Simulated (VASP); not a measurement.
# MnSe (Fm-3m) in VASP: notebook

One crystal, MnSe, is run at these levels: PBEsol+U; tasks: single point.

Program: VASP 6.6.1. These are calculated values, not measurements. Logs are shortened: lines on timing, memory, paths and dates and some standing lists are left out, and cuts for length are marked.

## (1) The crystal as given

The structure is cubic, space group Fm-3m (No. 225). Conventional cell: a = 5.448 Å, b = 5.448 Å, c = 5.448 Å, α = 90.00°, β = 90.00°, γ = 90.00°. Around Mn (site symmetry m-3m) lie 6 Se at 2.72 Å. Se (site symmetry m-3m) has 6 Mn at 2.72 Å as nearest neighbours.

## (2) Single point, PBEsol+U, collinear spin, typed start

The input, INCAR:

```
  PREC = Accurate
  ENCUT = 520
  EDIFF = 1E-6
  ISMEAR = 0
  SIGMA = 0.05
  LREAL = F
  LASPH = T
  NELM = 150
  ALGO = Normal
  ISIF = 2
  LWAVE = F
  LCHARG = T
  ISPIN = 2
  MAGMOM = 5 5 0 0
  LORBIT = 11
  LMAXMIX = 4
  LDAU = T
  LDAUTYPE = 2
  LDAUL = 2 -1
  LDAUU = 7 0
  LDAUJ = 0 0
  LDAUPRINT = 1
  GGA = PS
  LELF = T
  LVHAR = T
  NBANDS = 31
```

The input, KPOINTS:

```
regular mesh
0
Gamma
  6 6 6
```

The input, POSCAR:

```
MnSe
1.0
    0.0000000000      2.7239995800      2.7239995800
    5.4479991600      2.7239995800      2.7239995800
    5.4479991600      5.4479991600      0.0000000000
Mn Se
2 2
Direct
    0.0000000000      0.0000000000      0.0000000000
    0.0000000000      0.0000000000      0.5000000000
    0.5000000000      0.5000000000      0.0000000000
    0.5000000000      0.5000000000      0.5000000000
```

Potentials or basis: VASP PAW PBE potentials, release 64 (Mn_pv, Se).

Launch:

```bash
> cat potpaw_PBE.64/Mn_pv/POTCAR potpaw_PBE.64/Se/POTCAR > POTCAR
> mpirun -np 1 vasp_std > vasp.out
```

OUTCAR:

```text
PREC = Accurate
   ENCUT = 520
   EDIFF = 1E-6
   ISMEAR = 0
   LREAL = F
   LASPH = T
   NELM = 150
   ISIF = 2
   ISPIN = 2
   LORBIT = 11
   GGA = PS

 ion  position               nearest neighbor table
   1  0.000  0.000  0.000-   4 2.72   3 2.72   4 2.72   3 2.72   4 2.72   4 2.72
   2  0.000  0.000  0.500-   3 2.72   3 2.72   4 2.72   4 2.72   3 2.72   3 2.72
   3  0.500  0.500  0.000-   2 2.72   1 2.72   2 2.72   1 2.72   2 2.72   2 2.72
   4  0.500  0.500  0.500-   1 2.72   1 2.72   2 2.72   2 2.72   1 2.72   1 2.72

  LATTYP: Found a simple tetragonal cell.
 ALAT       =     3.8523171499
 C/A-ratio  =     1.4142135624

  Lattice vectors:

 A1 = (   0.0000000000,  -2.7239995800,   2.7239995800)
 A2 = (   0.0000000000,  -2.7239995800,  -2.7239995800)
 A3 = (   5.4479991600,   0.0000000000,   0.0000000000)

Analysis of symmetry for initial positions (statically):
=====================================================================
 Subroutine PRICEL returns following result:

  LATTYP: Found a face centered cubic cell.
 ALAT       =     5.4479991600
[... 12 lines left out ...]
 Subroutine GETGRP returns: Found 16 space group operations
 (whereof 16 operations were pure point group operations)
 out of a pool of 16 trial point group operations.

The static configuration has the point symmetry D_4h.

Analysis of symmetry for dynamics (positions and initial velocities):
=====================================================================
 Subroutine PRICEL returns following result:

  LATTYP: Found a face centered cubic cell.
 ALAT       =     5.4479991600
[... 12 lines left out ...]
 Subroutine GETGRP returns: Found 16 space group operations
 (whereof 16 operations were pure point group operations)
 out of a pool of 16 trial point group operations.

The dynamic configuration has the point symmetry D_4h.

Analysis of structural, dynamic, and magnetic symmetry:
=====================================================================
 Subroutine PRICEL returns following result:

  LATTYP: Found a face centered cubic cell.
 ALAT       =     5.4479991600
[... 217 lines left out ...]
  o =  0.0545  v =  0.0000  0.0000  0.0000  0.0000  0.0000  0.0000 -0.0000  0.5000 -0.0000 -0.8660      0.0000  0.0000  0.0000  0.0000  0.0000  0.0000  0.0000  0.0000  0.0000  0.0000
  o =  0.0547  v =  0.0000  0.0000  0.0000  0.0000  0.0000 -0.0000 -0.0000 -0.8660  0.0000 -0.5000      0.0000  0.0000  0.0000  0.0000  0.0000  0.0000  0.0000  0.0000  0.0000  0.0000
  o =  0.9426  v =  0.0000  1.0000  0.0000  0.0000  0.0000  0.0000  0.0000  0.0000  0.0000  0.0000      0.0000  0.0000  0.0000  0.0000  0.0000  0.0000  0.0000  0.0000  0.0000  0.0000
  o =  0.9427  v =  1.0000  0.0000  0.0000  0.0000  0.0000  0.0000  0.0000  0.0000  0.0000  0.0000      0.0000  0.0000  0.0000  0.0000  0.0000  0.0000  0.0000  0.0000  0.0000  0.0000
  o =  0.9427  v =  0.0000  0.0000 -0.0000 -1.0000  0.0000  0.0000  0.0000  0.0000  0.0000  0.0000      0.0000  0.0000  0.0000  0.0000  0.0000  0.0000  0.0000  0.0000  0.0000  0.0000
  o =  0.9616  v =  0.0000  0.0000  0.5000 -0.0000 -0.8660  0.0000  0.0000  0.0000  0.0000  0.0000      0.0000  0.0000  0.0000  0.0000  0.0000  0.0000  0.0000  0.0000  0.0000  0.0000
  o =  0.9618  v =  0.0000  0.0000 -0.8660  0.0000 -0.5000  0.0000  0.0000  0.0000  0.0000  0.0000      0.0000  0.0000  0.0000  0.0000  0.0000  0.0000  0.0000  0.0000  0.0000  0.0000

 number of electron      38.0000020 magnetization      10.0000009

 Free energy of the ion-electron system (eV)
  ---------------------------------------------------
  ext. energy  EPLUGINS =         0.00000000
  ---------------------------------------------------
  free energy    TOTEN  =       -24.40600515 eV

  energy without entropy =      -24.40600515  energy(sigma->0) =      -24.40600515

 E-fermi :   5.4245     XC(G=0): -10.4545

 val. band max:        5.1187631364   @ k =   0.5000   0.0000   0.0000
 cond. band min:       5.6447398911   @ k =   0.5000   0.5000   0.0000
 fundamental gap:      0.5259767547
 Fermi energy:         5.4245175914

 spin component 1

 k-point     1 :       0.0000    0.0000    0.0000
  band No.  band energies     occupation
      1     -45.5147      1.00000
      2     -45.5123      1.00000
      3     -45.5123      1.00000
      4     -45.5108      1.00000
      5     -45.5106      1.00000
      6     -45.5106      1.00000
[... 1625 lines left out ...]
     30      13.7490      0.00000
     31      14.6858      0.00000

 [... further k-points ...]
[... 5 lines left out ...]
  --------------------------------------------------------------------------------------
  -------------------------------------------------------------------------------------
  Total        1.2289229      1.2732696      1.2732696      0.0000000      0.0000000     -0.0000000
  in kB       24.3530934     25.2318932     25.2318932      0.0000000      0.0000000     -0.0000000
  external PRESSURE =      24.9389599 kB  Pullay stress =       0.0000000 kB

 VOLUME and BASIS-vectors are now :
 -----------------------------------------------------------------------------
  energy-cutoff  :      520.00
  volume of cell :       80.85
      direct lattice vectors                 reciprocal lattice vectors
     0.000000000  2.723999580  2.723999580    -0.183553626  0.183553626  0.183553626
     5.447999160  2.723999580  2.723999580     0.183553626 -0.183553626  0.183553626
     5.447999160  5.447999160  0.000000000     0.000000000  0.183553626 -0.183553626

 POSITION                                       TOTAL-FORCE (eV/Angst)
 -----------------------------------------------------------------------------------
      0.00000      0.00000      0.00000        -0.000000     -0.000000      0.000000
      2.72400      2.72400      0.00000        -0.000000      0.000000     -0.000000
      2.72400      2.72400      2.72400         0.000000      0.000000     -0.000000
      5.44800      5.44800      2.72400         0.000000     -0.000000      0.000000
 -----------------------------------------------------------------------------------
    total drift:                                0.000000      0.000000      0.000000

  FREE ENERGIE OF THE ION-ELECTRON SYSTEM (eV)
  ---------------------------------------------------
  free  energy   TOTEN  =       -24.4060051505 eV

  energy  without entropy=      -24.4060051505  energy(sigma->0) =      -24.40600515

 total charge

# of ion       s       p       d       tot
------------------------------------------
    1        0.228   6.169   4.875  11.271
    2        0.228   6.169   4.875  11.271
    3        1.441   2.470   0.021   3.931
    4        1.441   2.470   0.021   3.931
--------------------------------------------------
tot          3.338  17.276   9.791  30.405

 magnetization (x)

# of ion       s       p       d       tot
------------------------------------------
    1        0.049   0.039   4.600   4.688
    2        0.049   0.039   4.600   4.688
    3        0.014   0.009   0.010   0.032
    4        0.014   0.009   0.010   0.032
--------------------------------------------------
tot          0.125   0.095   9.221   9.441
```

OSZICAR:

```text
N       E                     dE             d eps       ncg     rms          rms(c)
DAV:   1     0.376743443191E+03    0.37674E+03   -0.20590E+04  5272   0.128E+03
DAV:   2     0.309940639137E+01   -0.37364E+03   -0.35297E+03  5093   0.370E+02
DAV:   3    -0.211780804017E+02   -0.24277E+02   -0.23848E+02  5881   0.999E+01
DAV:   4    -0.216429565872E+02   -0.46488E+00   -0.46441E+00  5436   0.137E+01
DAV:   5    -0.216483818984E+02   -0.54253E-02   -0.54249E-02  5870   0.167E+00    0.128E+01
DAV:   6    -0.230627930836E+02   -0.14144E+01   -0.98243E+00  5212   0.341E+01    0.139E+01
DAV:   7    -0.243333559853E+02   -0.12706E+01   -0.18510E+00  5598   0.888E+00    0.778E+00
DAV:   8    -0.243598253811E+02   -0.26469E-01   -0.17504E-01  5596   0.382E+00    0.470E+00
DAV:   9    -0.244045991965E+02   -0.44774E-01   -0.32249E-02  5564   0.170E+00    0.633E-01
DAV:  10    -0.244051824993E+02   -0.58330E-03   -0.79663E-03  5719   0.774E-01    0.263E-01
DAV:  11    -0.244057638608E+02   -0.58136E-03   -0.62616E-04  5487   0.261E-01    0.115E-01
DAV:  12    -0.244059946195E+02   -0.23076E-03   -0.12492E-04  5507   0.101E-01    0.586E-02
DAV:  13    -0.244060021506E+02   -0.75311E-05   -0.52906E-05  5440   0.319E-02    0.185E-02
DAV:  14    -0.244060050400E+02   -0.28895E-05   -0.84710E-06  5356   0.180E-02    0.861E-03
DAV:  15    -0.244060051505E+02   -0.11052E-06   -0.19675E-06  4423   0.725E-03
   1 F= -.24406005E+02 E0= -.24406005E+02  d E =-.730121E-12  mag=    10.0000
```

stdout:

```text
POSCAR found type information on POSCAR MnSe
 POSCAR found :  2 types and       4 ions
 scaLAPACK will be used
 -----------------------------------------------------------------------------
|                                                                             |
|                                                                             |
|     You enforced a specific xc type in the INCAR file but a different       |
|     I HOPE YOU KNOW WHAT YOU ARE DOING!                                     |
|                                                                             |
 -----------------------------------------------------------------------------

 LDA part: xc-table for (Slater+PW92), standard interpolation
 POSCAR, INCAR and KPOINTS ok, starting setup
 FFT: planning ... GRIDC
 FFT: planning ... GRID_SOFT
 FFT: planning ... GRID
 WAVECAR not read
 entering main loop
```

It took 5.7 min on 1 thread of Intel Xeon Platinum 8488C (Sapphire Rapids), shared host; peak memory 0.41 GiB.

Results:

* Free energy: -24.4060 eV
* Pressure: 2.5 GPa
* Band gap on the k mesh: 0.53 eV
* Net moment: 10.00 μB per cell
* Site moments: Mn +4.69; Se +0.03 μB
* Valence electrons inside the program's atomic spheres: Mn 11.27; Se 3.93

Eigenvalues of the final occupation matrices:
| site | spin | trace | eigenvalues |
| --- | --- | --- | --- |
| site 1 d | 1 | 4.75 | 0.94 0.94 0.94 0.96 0.96 |
| site 1 d | 2 | 0.14 | 0.01 0.01 0.01 0.05 0.05 |
| site 2 d | 1 | 4.75 | 0.94 0.94 0.94 0.96 0.96 |
| site 2 d | 2 | 0.14 | 0.01 0.01 0.01 0.05 0.05 |

Caveat: the PAW data sets were made with another functional, which shifts forces and pressure a little. The state reached can hang on the start; a lower one may exist.

[end of part 1 of 2]
